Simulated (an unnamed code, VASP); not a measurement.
**Cross-check of YCuAs2 between VASP and the unnamed code**

One calculation is typed for both programs; each brings its own data sets and cutoff. How far apart do they land?

Program: the unnamed code. Level of theory: plane waves, with VASP 6.6.1 beside it; single point at LDA. Results are calculated unless marked as measured.

### 1. The starting structure

The cell holds 48 atoms: 12 Y, 24 As and 12 Cu. Cell: a = 8.599 Å, b = 11.537 Å, c = 9.573 Å, α = 90.0°, β = 90.0°, γ = 63.4°. It derives from YCuAs2.

Structure file:

```cif
data_structure
_symmetry_space_group_name_H-M 'P 1'
_symmetry_Int_Tables_number 1
_cell_length_a 8.5988
_cell_length_b 11.5366
_cell_length_c 9.5728
_cell_angle_alpha 90.000
_cell_angle_beta 90.000
_cell_angle_gamma 63.435
_cell_volume 849.37
loop_
_atom_site_label
_atom_site_type_symbol
_atom_site_fract_x
_atom_site_fract_y
_atom_site_fract_z
_atom_site_occupancy
Y1 Y 0.00000 0.16667 0.76371 1
Y2 Y 0.00000 0.50000 0.76371 1
Y3 Y 0.00000 0.83333 0.76371 1
Y4 Y 0.50000 0.33333 0.76371 1
Y5 Y 0.50000 0.66667 0.76371 1
Y6 Y 0.50000 0.00000 0.76371 1
Y7 Y 0.25000 0.91667 0.23629 1
Y8 Y 0.25000 0.25000 0.23629 1
Y9 Y 0.25000 0.58333 0.23629 1
Y10 Y 0.75000 0.08333 0.23629 1
Y11 Y 0.75000 0.41667 0.23629 1
Y12 Y 0.75000 0.75000 0.23629 1
As13 As 0.25000 0.91667 0.65871 1
As14 As 0.25000 0.25000 0.65871 1
As15 As 0.25000 0.58333 0.65871 1
As16 As 0.75000 0.08333 0.65871 1
As17 As 0.75000 0.41667 0.65871 1
As18 As 0.75000 0.75000 0.65871 1
As19 As 0.00000 0.16667 0.34129 1
As20 As 0.00000 0.50000 0.34129 1
As21 As 0.00000 0.83333 0.34129 1
As22 As 0.50000 0.33333 0.34129 1
As23 As 0.50000 0.66667 0.34129 1
As24 As 0.50000 0.00000 0.34129 1
As25 As 0.25000 0.08333 0.00000 1
As26 As 0.25000 0.41667 0.00000 1
As27 As 0.25000 0.75000 0.00000 1
As28 As 0.75000 0.25000 0.00000 1
As29 As 0.75000 0.58333 0.00000 1
As30 As 0.75000 0.91667 0.00000 1
As31 As 0.00000 0.00000 0.00000 1
As32 As 0.00000 0.33333 0.00000 1
As33 As 0.00000 0.66667 0.00000 1
As34 As 0.50000 0.16667 0.00000 1
As35 As 0.50000 0.50000 0.00000 1
As36 As 0.50000 0.83333 0.00000 1
Cu37 Cu 0.25000 0.08333 0.50000 1
Cu38 Cu 0.25000 0.41667 0.50000 1
Cu39 Cu 0.25000 0.75000 0.50000 1
Cu40 Cu 0.75000 0.25000 0.50000 1
Cu41 Cu 0.75000 0.58333 0.50000 1
Cu42 Cu 0.75000 0.91667 0.50000 1
Cu43 Cu 0.00000 0.00000 0.50000 1
Cu44 Cu 0.00000 0.33333 0.50000 1
Cu45 Cu 0.00000 0.66667 0.50000 1
Cu46 Cu 0.50000 0.16667 0.50000 1
Cu47 Cu 0.50000 0.50000 0.50000 1
Cu48 Cu 0.50000 0.83333 0.50000 1
```

### 2. VASP: single point, LDA

With cell and atoms fixed, the geometry can't cause a difference; cores, projectors, grids and the points listed under the comparison can.

Lines of VASP's logs that name or quote its potential files are left out.

File INCAR:

```
SYSTEM = YCuAs2
PREC = Normal
ENCUT = 300
EDIFF = 1E-05
NELM = 120
ISMEAR = 1
SIGMA = 0.2
LREAL = Auto
ALGO = Fast
GGA = CA
LORBIT = 11
LWAVE = .FALSE.
LCHARG = .FALSE.
KPAR = 4
```

File POSCAR:

```
YCuAs2
1.0
    7.6910375160      3.8455187580      0.0000000000
    0.0000000000     11.5365562740      0.0000000000
    0.0000000000      0.0000000000      9.5727569725
Y As Cu
12 24 12
Direct
    0.0000000000      0.1666666667      0.7637100677
    0.0000000000      0.5000000000      0.7637100677
    0.0000000000      0.8333333333      0.7637100677
    0.5000000000      0.3333333333      0.7637100677
    0.5000000000      0.6666666667      0.7637100677
    0.5000000000      0.0000000000      0.7637100677
    0.2500000000      0.9166666667      0.2362899323
    0.2500000000      0.2500000000      0.2362899323
    0.2500000000      0.5833333333      0.2362899323
    0.7500000000      0.0833333333      0.2362899323
    0.7500000000      0.4166666667      0.2362899323
    0.7500000000      0.7500000000      0.2362899323
    0.2500000000      0.9166666667      0.6587125563
    0.2500000000      0.2500000000      0.6587125563
    0.2500000000      0.5833333333      0.6587125563
    0.7500000000      0.0833333333      0.6587125563
    0.7500000000      0.4166666667      0.6587125563
    0.7500000000      0.7500000000      0.6587125563
    0.0000000000      0.1666666667      0.3412874437
    0.0000000000      0.5000000000      0.3412874437
    0.0000000000      0.8333333333      0.3412874437
    0.5000000000      0.3333333333      0.3412874437
    0.5000000000      0.6666666667      0.3412874437
    0.5000000000      0.0000000000      0.3412874437
    0.2500000000      0.0833333333      0.0000000000
    0.2500000000      0.4166666667      0.0000000000
    0.2500000000      0.7500000000      0.0000000000
    0.7500000000      0.2500000000      0.0000000000
    0.7500000000      0.5833333333      0.0000000000
    0.7500000000      0.9166666667      0.0000000000
    0.0000000000      0.0000000000      0.0000000000
    0.0000000000      0.3333333333      0.0000000000
    0.0000000000      0.6666666667      0.0000000000
    0.5000000000      0.1666666667      0.0000000000
    0.5000000000      0.5000000000      0.0000000000
    0.5000000000      0.8333333333      0.0000000000
    0.2500000000      0.0833333333      0.5000000000
    0.2500000000      0.4166666667      0.5000000000
    0.2500000000      0.7500000000      0.5000000000
    0.7500000000      0.2500000000      0.5000000000
    0.7500000000      0.5833333333      0.5000000000
    0.7500000000      0.9166666667      0.5000000000
    0.0000000000      0.0000000000      0.5000000000
    0.0000000000      0.3333333333      0.5000000000
    0.0000000000      0.6666666667      0.5000000000
    0.5000000000      0.1666666667      0.5000000000
    0.5000000000      0.5000000000      0.5000000000
    0.5000000000      0.8333333333      0.5000000000
```

File KPOINTS:

```
Automatic mesh
0
Gamma
3 3 3
0 0 0
```

PAW data sets: Y_sv, As and Cu (LDA family, release 64).

Launch:

```bash
$ mpirun -np 4 vasp_std
```

Numbers of over 12 decimals in the logs are rounded to 6 here.

What it wrote:

```text
[banner, memory and clock lines left out]
running    4 mpi-ranks, on    1 nodes
[...]
LDA part: xc-table for (Slater(with rela. corr.)+CA(PZ))
 , standard interpolation
 POSCAR, INCAR and KPOINTS ok, starting setup
[...]
entering main loop
       N       E                     dE             d eps       ncg     rms          rms(c)
DAV:   1     0.329612512677E+04    0.32961E+04   -0.10900E+05  4600   0.121E+03
DAV:   2     0.207872472848E+03   -0.30883E+04   -0.29730E+04  4732   0.402E+02
DAV:   3    -0.276791207880E+03   -0.48466E+03   -0.45660E+03  6152   0.163E+02
DAV:   4    -0.333162317900E+03   -0.56371E+02   -0.54756E+02  7664   0.647E+01
[...]
RMM:  11    -0.312448046228E+03    0.27651E-01   -0.10857E+00  8621   0.200E+00    0.309E+00
RMM:  12    -0.312434589385E+03    0.13457E-01   -0.56867E-01  8287   0.994E-01    0.103E+00
RMM:  13    -0.312441679211E+03   -0.70898E-02   -0.25137E-01  8414   0.955E-01    0.427E-01
WARNING in EDDRMM: call to ZHEGV failed, returncode =   6  3     70
[...]
RMM:  17    -0.312457126730E+03   -0.75200E-04   -0.25042E-02  8659   0.234E-01    0.199E-01
RMM:  18    -0.312457920737E+03   -0.79401E-03   -0.14082E-02  8551   0.183E-01    0.138E-01
RMM:  19    -0.312458349992E+03   -0.42926E-03   -0.56164E-03  8601   0.996E-02    0.850E-02
RMM:  20    -0.312458696813E+03   -0.34682E-03   -0.36631E-03  8199   0.732E-02    0.675E-02
RMM:  21    -0.312458852094E+03   -0.15528E-03   -0.17799E-03  8053   0.537E-02    0.241E-02
WARNING in EDDRMM: call to ZHEGV failed, returncode =   6  3     70
RMM:  22    -0.312458959803E+03   -0.10771E-03   -0.11338E-03  7712   0.410E-02    0.279E-02
RMM:  23    -0.312459007659E+03   -0.47856E-04   -0.56055E-04  7618   0.331E-02    0.587E-03
RMM:  24    -0.312459045384E+03   -0.37725E-04   -0.39655E-04  7233   0.253E-02    0.116E-02
RMM:  25    -0.312459065761E+03   -0.20377E-04   -0.21363E-04  6941   0.202E-02    0.473E-03
WARNING in EDDRMM: call to ZHEGV failed, returncode =   6  3     90
WARNING in EDDRMM: call to ZHEGV failed, returncode =   6  3     78
RMM:  26    -0.312459077651E+03   -0.11889E-04   -0.12629E-04  6062   0.170E-02    0.250E-03
WARNING in EDDRMM: call to ZHEGV failed, returncode =   8  4    162
RMM:  27    -0.312459083877E+03   -0.62259E-05   -0.71402E-05  5762   0.149E-02
   1 F= -.31245908E+03 E0= -.31246432E+03  d E =0.157180E-01
```

From OUTCAR (step 2):

```text
  Total       -9.8983327     -6.8566822      1.9667272      1.5858009      0.0000000      0.0000000
  in kB      -18.6712966    -12.9338093      3.7098518      2.9913077      0.0000000      0.0000000
  external PRESSURE =      -9.2984180 kB  Pullay stress =       0.0000000 kB

 POSITION                                       TOTAL-FORCE (eV/Angst)
 -----------------------------------------------------------------------------------
      0.00000      1.92276      7.31081         0.000000     -0.000000     -0.291941
      0.00000      5.76828      7.31081        -0.000000     -0.000000     -0.291941
      0.00000      9.61380      7.31081         0.000000      0.000000     -0.291941
      3.84552      5.76828      7.31081         0.000000      0.000000     -0.291941
      3.84552      9.61380      7.31081         0.000000      0.000000     -0.291941
      3.84552      1.92276      7.31081         0.000000     -0.000000     -0.291941
      1.92276     11.53656      2.26195         0.000000     -0.000000      0.291941
      1.92276      3.84552      2.26195         0.000000      0.000000      0.291941
      1.92276      7.69104      2.26195         0.000000     -0.000000      0.291941
      5.76828      3.84552      2.26195         0.000000     -0.000000      0.291941
      5.76828      7.69104      2.26195         0.000000      0.000000      0.291941
      5.76828     11.53656      2.26195         0.000000     -0.000000      0.291941
      1.92276     11.53656      6.30570         0.000000      0.000000      0.079578
      1.92276      3.84552      6.30570         0.000000      0.000000      0.079578
[...]
-----------------------------------------------------------------------------------
    total drift:                                0.000000      0.000000      0.000001

  FREE ENERGIE OF THE ION-ELECTRON SYSTEM (eV)
  ---------------------------------------------------
  free  energy   TOTEN  =      -312.4590838766 eV

  energy  without entropy=     -312.4748018445  energy(sigma->0) =     -312.46432320

[... 3 further parts left out ...]
[key lines of the parts left out:]
E-fermi :   6.3281
```

The k-mesh is coarse for a metal.

The run ends at a pressure of -0.93 GPa, with forces up to 0.29 eV/Å.

[end of part 1 of 2]

[Lines on the potential files, build, host, timing and source positions are cut from VASP's logs without a mark.]

[Logs are printed without paths, hosts, clocks, repeated set-up lines and the standing remarks that a program may print on its own settings, such as how far it seeks lower states.]

[Hosts, paths, dates, database ids (printed as entryN), source tags and the programs' standing remarks are cut or masked in the printed files.]
